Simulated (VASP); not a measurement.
A run of VASP 6.6.1:

The input POSCAR:

```
Ba2SmSbO6
1.0
    0.0000000000      4.2515000000      4.2515000000
    4.2515000000      0.0000000000      4.2515000000
    4.2515000000      4.2515000000      0.0000000000
Sm Ba Sb O
1 2 1 6
Cartesian
    4.2515000000      4.2515000000      4.2515000000
    6.3772500000      6.3772500000      6.3772500000
    2.1257500000      2.1257500000      2.1257500000
    0.0000000000      0.0000000000      0.0000000000
    4.2515000000      4.2515000000      6.5047950000
    4.2515000000      4.2515000000      1.9982050000
    4.2515000000      6.5047950000      4.2515000000
    6.5047950000      4.2515000000      4.2515000000
    4.2515000000      1.9982050000      4.2515000000
    1.9982050000      4.2515000000      4.2515000000
```

Contents of INCAR.step1:

```
SYSTEM = Ba2SmSbO6
ALGO = Normal ; EDIFF = 1E-6
ENCUT = 520 ; GGA = PS
ISIF = 2 ; ISMEAR = -1
ISPIN = 2 ; IVDW = 11
LASPH = .True. ; LCHARG = .True.
LDAU = .True. ; LDAUJ = 0.9 0 0 0
LDAUL = 3 -1 -1 -1 ; LDAUPRINT = 1
LDAUTYPE = 1 ; LDAUU = 5 0 0 0
LMAXMIX = 6 ; LREAL = .False.
LWAVE = .False. ; MAGMOM = 4.71 0 0 0 0 0 0 0 0 0
NELM = 100 ; PREC = Accurate
SIGMA = 0.02
```

The input KPOINTS.step1:

```
k-points
0
Gamma
  6 6 6
  0 0 0
```

INCAR.step2

```
SYSTEM = Ba2SmSbO6
ALGO = Normal ; EDIFF = 1E-6
ENCUT = 520 ; GGA = PS
ICHARG = 11 ; ISIF = 2
ISMEAR = -5 ; ISPIN = 2
IVDW = 11 ; LASPH = .True.
LCHARG = .False. ; LDAU = .True.
LDAUJ = 0.9 0 0 0 ; LDAUL = 3 -1 -1 -1
LDAUPRINT = 1 ; LDAUTYPE = 1
LDAUU = 5 0 0 0 ; LMAXMIX = 6
LORBIT = 11 ; LREAL = .False.
LWAVE = .False. ; MAGMOM = 4.71 0 0 0 0 0 0 0 0 0
NEDOS = 2001 ; NELM = 100
PREC = Accurate ; SIGMA = 0.02
```

File KPOINTS.step2:

```
k-points
0
Gamma
  9 9 9
  0 0 0
```

Potentials or basis: VASP PAW PBE potentials, release 64 (Sm_3, Ba_sv, Sb, O), 4f in core.

Launch:

```console
$ cat potpaw_PBE.64/Sm_3/POTCAR potpaw_PBE.64/Ba_sv/POTCAR potpaw_PBE.64/Sb/POTCAR potpaw_PBE.64/O/POTCAR > POTCAR
$ cp INCAR.step1 INCAR
$ cp KPOINTS.step1 KPOINTS
$ mpirun -np 1 vasp_std > vasp.out
$ cp INCAR.step2 INCAR
$ cp KPOINTS.step2 KPOINTS
$ mpirun -np 1 vasp_std > vasp.out
```

Hardware: 1 thread of Intel(R) Xeon(R) Platinum 8175M CPU @ 2.50GHz (Skylake/Cascade Lake), with other jobs on the host.

Task: Estimate the wall time of this run.

Result: It took 10 min on 1 thread of Intel(R) Xeon(R) Platinum 8175M CPU @ 2.50GHz (Skylake/Cascade Lake) (shared host), peak memory 0.65 GiB. Counts: scf iterations 8, k points 35.
